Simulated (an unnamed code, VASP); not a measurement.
# TaC: VASP beside the unnamed code

Aim: how closely do two programs agree when they are given the same cell, functional and k mesh? The cell is taken from a series of runs on this material, whose earlier steps may have relaxed, scaled, displaced or heated it; both programs get it as it stands.

Method: plane waves, with VASP 6.6.1 beside it; PBEsol, in the unnamed code.

### 1. Starting point

It takes space group Immm (No. 71, orthorhombic). The conventional cell has a = 3.115 Å, b = 3.202 Å, c = 4.432 Å, α = 90.00°, β = 90.00°, γ = 90.00°. C has 6 Ta at 2.22 to 2.23 Å nearest. Ta has 6 C at 2.22 to 2.23 Å nearest. Farther neighbours are not listed.

### 2. VASP: zone-centre phonons, PBEsol

Second derivatives magnify differences that forces hide, and they need a tight electronic threshold.

Lines of VASP's logs that name or quote its potential files are left out.

File INCAR:

```
SYSTEM = TaC
PREC = Accurate
ENCUT = 600
EDIFF = 1E-08
NELM = 120
ISMEAR = 1
SIGMA = 0.2
LREAL = .FALSE.
ALGO = Normal
GGA = PS
NBANDS = 13
LASPH = .TRUE.
LORBIT = 11
LWAVE = .FALSE.
LCHARG = .FALSE.
ISIF = 2
IBRION = 8
GGA_COMPAT = .FALSE.
KPAR = 2
```

File POSCAR:

```
TaC
1.0
    0.0306109014      2.2335457411      2.2162285494
    2.2335457411      0.0306109014      2.2162285494
    2.2641566425      2.2641566425      0.0000000000
C Ta
1 1
Direct
    0.5000000000      0.5000000000      0.5000000000
    0.0000000000      0.0000000000      1.0000000000
```

File KPOINTS:

```
Automatic mesh
0
Gamma
16 16 16
0 0 0
```

PAW data sets: C and Ta_pv (PBE family, release 64).

Command:

```bash
$ mpirun -np 2 vasp_std
```

Numbers of over 12 decimals in the logs are rounded to 6 here.

The program printed:

```text
[banner, memory and clock lines left out]
running    2 mpi-ranks, on    1 nodes
 distrk:  each k-point on    1 cores,    2 groups
 distr:  one band on    1 cores,    1 groups

 POSCAR found type information on POSCAR C Ta
 POSCAR found :  2 types and       2 ions
|                                                                             |
|               ----> ADVICE to this user running VASP <----                  |
|                                                                             |
|     You enforced a specific xc type in the INCAR file but a different       |
|     [... a line on the potential file left out ...]
|     I HOPE YOU KNOW WHAT YOU ARE DOING!                                     |
|                                                                             |

 LDA part: xc-table for (Slater+PW92), standard interpolation
 POSCAR, INCAR and KPOINTS ok, starting setup
 FFT: planning ... GRIDC
 FFT: planning ... GRID_SOFT
 FFT: planning ... GRID
 WAVECAR not read
 entering main loop
       N       E                     dE             d eps       ncg     rms          rms(c)
DAV:   1     0.870744310059E+02    0.87074E+02   -0.86582E+03 16162   0.126E+03
DAV:   2    -0.236956580985E+02   -0.11077E+03   -0.10566E+03 19504   0.318E+02
DAV:   3    -0.267418400553E+02   -0.30462E+01   -0.30071E+01 19828   0.468E+01
DAV:   4    -0.267648820704E+02   -0.23042E-01   -0.23019E-01 17821   0.431E+00
DAV:   5    -0.267650285176E+02   -0.14645E-03   -0.14644E-03 19768   0.322E-01    0.247E+01
DAV:   6    -0.235902449796E+02    0.31748E+01   -0.83951E+00 18805   0.260E+01    0.927E+00
DAV:   7    -0.235478479867E+02    0.42397E-01   -0.40574E-01 18741   0.497E+00    0.596E+00
DAV:   8    -0.235188187554E+02    0.29029E-01   -0.11020E-01 19286   0.250E+00    0.109E+00
DAV:   9    -0.235136587930E+02    0.51600E-02   -0.14542E-02 18936   0.765E-01    0.123E-01
DAV:  10    -0.235136146732E+02    0.44120E-04   -0.77505E-04 20096   0.337E-01    0.414E-02
DAV:  11    -0.235135737775E+02    0.40896E-04   -0.73968E-05 19332   0.847E-02    0.950E-03
DAV:  12    -0.235135737383E+02    0.39187E-07   -0.98830E-06 19271   0.270E-02    0.379E-03
DAV:  13    -0.235135733010E+02    0.43736E-06   -0.29699E-07 19690   0.499E-03    0.322E-03
DAV:  14    -0.235135732832E+02    0.17737E-07   -0.85573E-08 19411   0.226E-03    0.284E-04
DAV:  15    -0.235135732864E+02   -0.31512E-08   -0.23318E-09  8783   0.438E-04
   1 F= -.23513573E+02 E0= -.23514400E+02  d E =0.248005E-02
 Linear response reoptimize wavefunctions to high precision
DAV:   1    -0.235135732876E+02   -0.12549E-08   -0.35202E-10 10393   0.170E-04
DAV:   2    -0.235135732876E+02    0.22737E-11   -0.37845E-11  8248   0.548E-05
 Linear response DOF=           4
 Linear response progress:
  Degree of freedom:   1/  4
       N       E                     dE             d eps       ncg     rms          rms(c)
RMM:   1    -0.123439710581E+00   -0.12344E+00    0.34184E-02 63534   0.211E+00
RMM:   2    -0.119287743318E+00    0.41520E-02   -0.33475E-03 49469   0.399E-01    0.146E-01
RMM:   3    -0.119620850526E+00   -0.33311E-03   -0.79834E-04 43860   0.176E-01    0.692E-02
RMM:   4    -0.120461478031E+00   -0.84063E-03   -0.42469E-04 46570   0.123E-01    0.168E-02
RMM:   5    -0.120493817982E+00   -0.32340E-04   -0.17098E-05 51279   0.321E-02    0.310E-03
RMM:   6    -0.120502098255E+00   -0.82803E-05   -0.12744E-06 51053   0.740E-03    0.120E-03
RMM:   7    -0.120493984486E+00    0.81138E-05   -0.15749E-07 53063   0.233E-03    0.216E-04
RMM:   8    -0.120496175468E+00   -0.21910E-05   -0.34950E-08 53552   0.750E-04    0.115E-04
RMM:   9    -0.120494820717E+00    0.13548E-05   -0.59679E-09 52162   0.304E-04    0.158E-05
RMM:  10    -0.120494853287E+00   -0.32570E-07   -0.12602E-08 59254   0.923E-05    0.846E-06
RMM:  11    -0.120494930087E+00   -0.76800E-07   -0.29802E-09 55682   0.296E-05    0.160E-06
RMM:  12    -0.120494943812E+00   -0.13725E-07    0.50632E-10 55030   0.106E-05    0.118E-06
RMM:  13    -0.120494939826E+00    0.39854E-08   -0.14003E-09 41130   0.423E-06    0.419E-07
 first order change of Fermi-energy   0.29508E-04
 force on displaced ion       1 direction 1 : -12.216   0.218   0.000
 Linear response progress:
  Degree of freedom:   2/  4
       N       E                     dE             d eps       ncg     rms          rms(c)
RMM:   1    -0.123845296152E+00   -0.12385E+00    0.36210E-02 35546   0.214E+00
RMM:   2    -0.119768183627E+00    0.40771E-02   -0.34644E-03 27881   0.404E-01    0.149E-01
RMM:   3    -0.120100818850E+00   -0.33264E-03   -0.83057E-04 24689   0.180E-01    0.703E-02
RMM:   4    -0.120952871311E+00   -0.85205E-03   -0.43284E-04 26088   0.125E-01    0.172E-02
RMM:   5    -0.120991483953E+00   -0.38613E-04   -0.17936E-05 28700   0.329E-02    0.319E-03
RMM:   6    -0.121000897025E+00   -0.94131E-05   -0.13406E-06 28628   0.763E-03    0.128E-03
RMM:   7    -0.120992759368E+00    0.81377E-05   -0.16465E-07 29436   0.240E-03    0.219E-04
RMM:   8    -0.120995075572E+00   -0.23162E-05   -0.24868E-08 29786   0.771E-04    0.118E-04
RMM:   9    -0.120993776145E+00    0.12994E-05   -0.10783E-08 29002   0.298E-04    0.148E-05
RMM:  10    -0.120993753095E+00    0.23049E-07   -0.43891E-09 33016   0.905E-05    0.815E-06
RMM:  11    -0.120993809420E+00   -0.56324E-07   -0.35954E-09 30930   0.277E-05    0.188E-06
RMM:  12    -0.120993827959E+00   -0.18540E-07    0.55279E-10 30218   0.102E-05    0.881E-07
RMM:  13    -0.120993827781E+00    0.17839E-09   -0.91852E-10 20942   0.391E-06    0.627E-07
 first order change of Fermi-energy  -0.13397E-04
 force on displaced ion       1 direction 3 :   0.000   0.000 -13.627
 Linear response progress:
  Degree of freedom:   3/  4
       N       E                     dE             d eps       ncg     rms          rms(c)
RMM:   1    -0.142272512704E+00   -0.14227E+00    0.10883E+01 29257   0.267E+01
RMM:   2    -0.171270704215E+00   -0.28998E-01   -0.28185E-02 44357   0.162E+00    0.118E-01
RMM:   3    -0.170290304608E+00    0.98040E-03   -0.18949E-03 53450   0.327E-01    0.579E-02
RMM:   4    -0.169511995702E+00    0.77831E-03   -0.25975E-04 57278   0.125E-01    0.204E-02
RMM:   5    -0.169259638960E+00    0.25236E-03   -0.24395E-05 58181   0.289E-02    0.453E-03
RMM:   6    -0.169247689694E+00    0.11949E-04   -0.61301E-06 55734   0.992E-03    0.980E-04
RMM:   7    -0.169244060277E+00    0.36294E-05   -0.45272E-07 59410   0.335E-03    0.369E-04
RMM:   8    -0.169245036089E+00   -0.97581E-06   -0.96318E-07 58153   0.143E-03    0.105E-04
RMM:   9    -0.169246214617E+00   -0.11785E-05   -0.50127E-07 55836   0.688E-04    0.371E-05
RMM:  10    -0.169246634566E+00   -0.41995E-06   -0.28787E-07 58159   0.358E-04    0.136E-05
RMM:  11    -0.169246772107E+00   -0.13754E-06   -0.15147E-07 62722   0.190E-04    0.239E-06
RMM:  12    -0.169246820720E+00   -0.48613E-07   -0.85317E-08 60548   0.107E-04    0.163E-06
RMM:  13    -0.169246805163E+00    0.15557E-07   -0.47289E-08 54134   0.640E-05    0.358E-06
RMM:  14    -0.169246796644E+00    0.85183E-08   -0.30961E-08 43981   0.395E-05    0.485E-06
 first order change of Fermi-energy  -0.75305E-04
 force on displaced ion       2 direction 1 : -12.217   0.215   0.000
 Linear response progress:
  Degree of freedom:   4/  4
       N       E                     dE             d eps       ncg     rms          rms(c)
RMM:   1    -0.141332989534E+00   -0.14133E+00    0.10984E+01 16686   0.267E+01
RMM:   2    -0.170430446880E+00   -0.29097E-01   -0.27848E-02 24918   0.161E+00    0.123E-01
RMM:   3    -0.169410757631E+00    0.10197E-02   -0.19139E-03 29877   0.333E-01    0.605E-02
RMM:   4    -0.168614116439E+00    0.79664E-03   -0.27254E-04 31789   0.130E-01    0.207E-02
RMM:   5    -0.168368235632E+00    0.24588E-03   -0.23931E-05 32390   0.292E-02    0.490E-03
RMM:   6    -0.168349733379E+00    0.18502E-04   -0.33831E-06 31009   0.100E-02    0.101E-03
RMM:   7    -0.168345250065E+00    0.44833E-05   -0.12129E-06 33072   0.336E-03    0.357E-04
RMM:   8    -0.168346376865E+00   -0.11268E-05   -0.78170E-07 32629   0.142E-03    0.103E-04
RMM:   9    -0.168347543155E+00   -0.11663E-05   -0.50991E-07 31069   0.689E-04    0.365E-05
RMM:  10    -0.168347930029E+00   -0.38687E-06   -0.19411E-07 32603   0.361E-04    0.152E-05
RMM:  11    -0.168348107091E+00   -0.17706E-06   -0.13452E-07 34615   0.192E-04    0.188E-06
RMM:  12    -0.168348110488E+00   -0.33972E-08   -0.60959E-08 33730   0.106E-04    0.229E-06
 first order change of Fermi-energy   0.27736E-03
 force on displaced ion       2 direction 3 :   0.000   0.000 -13.626
 Linear response finished
```

OUTCAR, selected parts (step 2):

```text
ion  position               nearest neighbor table
   1  0.500  0.500  0.500-   2 2.22   2 2.22   2 2.23   2 2.23   2 2.23   2 2.23
   2  0.000  0.000  0.000-   1 2.22   1 2.22   1 2.23   1 2.23   1 2.23   1 2.23

  LATTYP: Found a body centered orthorhombic cell.
 ALAT       =     3.1154203273
 B/A-ratio  =     1.0277910185
 C/A-ratio  =     1.4227476979

 Subroutine GETGRP returns: Found  8 space group operations
 (whereof  8 operations were pure point group operations)

The static configuration has the point symmetry D_2h.

 Found    621 irreducible k-points:

   k-points           NKPTS =    621   k-points in BZ     NKDIM =    621   number of bands    NBANDS=     13

   dimension x,y,z NGX =    28 NGY =   28 NGZ =   28
   dimension x,y,z NGXF=    56 NGYF=   56 NGZF=   56

   ENCUT  =  600.0 eV  44.10 Ry    6.64 a.u.   6.28  6.28  6.40*2*pi/ulx,y,z

   NELECT =      15.0000    total number of electrons

 k-points in reciprocal lattice and weights: Automatic mesh
   0.00000000  0.00000000  0.00000000       0.000
   0.06250000  0.00000000  0.00000000       0.001
   0.12500000  0.00000000  0.00000000       0.001
   0.18750000  0.00000000  0.00000000       0.001
   0.25000000  0.00000000  0.00000000       0.001
   0.31250000  0.00000000  0.00000000       0.001
   0.37500000  0.00000000  0.00000000       0.001
   0.43750000  0.00000000  0.00000000       0.001
   0.50000000  0.00000000  0.00000000       0.000
[...]
0.25000000  0.25000000  0.50000000       0.000
  -0.25000000  0.25000000  0.50000000       0.000

 average (electrostatic) potential at core
       1 -46.9201       2 -35.0196

  Total       -0.6219009     -0.6219009      0.1044589     -0.7221801      0.0000000      0.0000000
  in kB      -45.0691246    -45.0691246      7.5701291    -52.3363538      0.0000000      0.0000000
  external PRESSURE =     -27.5227067 kB  Pullay stress =       0.0000000 kB

  energy-cutoff  :      600.00
  volume of cell :       22.11
      direct lattice vectors                 reciprocal lattice vectors
     0.030610901  2.233545741  2.216228549    -0.226969945  0.226969945  0.225608501
     2.233545741  0.030610901  2.216228549     0.226969945 -0.226969945  0.225608501
     2.264156643  2.264156643  0.000000000     0.220832777  0.220832777 -0.225608501

 POSITION                                       TOTAL-FORCE (eV/Angst)
 -----------------------------------------------------------------------------------
      2.26416      2.26416      2.21623         0.000000      0.000000      0.000000
      0.00000      0.00000      0.00000        -0.000000     -0.000000      0.000000
 -----------------------------------------------------------------------------------
    total drift:                                0.000000      0.000000      0.000000

 Eigenvectors and eigenvalues of the dynamical matrix
 ----------------------------------------------------

   1 f  =   17.195327 THz   108.041426 2PiTHz  573.574371 cm-1    71.114127 meV
             X         Y         Z           dx          dy          dz
      2.264157  2.264157  2.216229    -0.000000   -0.000000    0.968377
      0.000000  0.000000  0.000000     0.000000    0.000000   -0.249491

   2 f  =   16.425641 THz   103.205344 2PiTHz  547.900397 cm-1    67.930961 meV
             X         Y         Z           dx          dy          dz
      2.264157  2.264157  2.216229     0.684750   -0.684750    0.000000
      0.000000  0.000000  0.000000    -0.176400    0.176400    0.000000

   3 f  =   16.134764 THz   101.377710 2PiTHz  538.197782 cm-1    66.727990 meV
             X         Y         Z           dx          dy          dz
      2.264157  2.264157  2.216229     0.684738    0.684738    0.000000
      0.000000  0.000000  0.000000    -0.176447   -0.176447    0.000000

   4 f/i=    0.000026 THz     0.000163 2PiTHz    0.000868 cm-1     0.000108 meV
             X         Y         Z           dx          dy          dz
      2.264157  2.264157  2.216229     0.000000    0.000000   -0.249491
      0.000000  0.000000  0.000000    -0.000000    0.000000   -0.968377

   5 f/i=    0.000416 THz     0.002614 2PiTHz    0.013877 cm-1     0.001721 meV
             X         Y         Z           dx          dy          dz
      2.264157  2.264157  2.216229     0.176400   -0.176400   -0.000000
      0.000000  0.000000  0.000000     0.684750   -0.684750    0.000000

   6 f/i=    0.000696 THz     0.004375 2PiTHz    0.023228 cm-1     0.002880 meV
             X         Y         Z           dx          dy          dz
      2.264157  2.264157  2.216229     0.176447    0.176447   -0.000000
      0.000000  0.000000  0.000000     0.684738    0.684738    0.000000

 ELASTIC MODULI CONTR FROM IONIC RELAXATION (kBar)
 Direction    XX          YY          ZZ          XY          YZ          ZX
 --------------------------------------------------------------------------------
 XX           0.0000      0.0000      0.0000      0.0000      0.0000      0.0000
 YY           0.0000      0.0000      0.0000      0.0000      0.0000      0.0000
 ZZ           0.0000      0.0000      0.0000      0.0000      0.0000      0.0000
 XY           0.0000      0.0000      0.0000      0.0000      0.0000      0.0000
 YZ           0.0000      0.0000      0.0000      0.0000      0.0000      0.0000
 ZX           0.0000      0.0000      0.0000      0.0000      0.0000      0.0000
 --------------------------------------------------------------------------------
```

(Continued in part 2 of 2.)

[Lines on the potential files, build, host, timing and source positions are cut from VASP's logs without a mark.]

[Logs are printed without paths, hosts, clocks, repeated set-up lines and the standing remarks that a program may print on its own settings, such as how far it seeks lower states.]

[Hosts, paths, dates, database ids (printed as entryN), source tags and the programs' standing remarks are cut or masked in the printed files.]

[VASP runs that did not converge can be left out without a line of their own.]
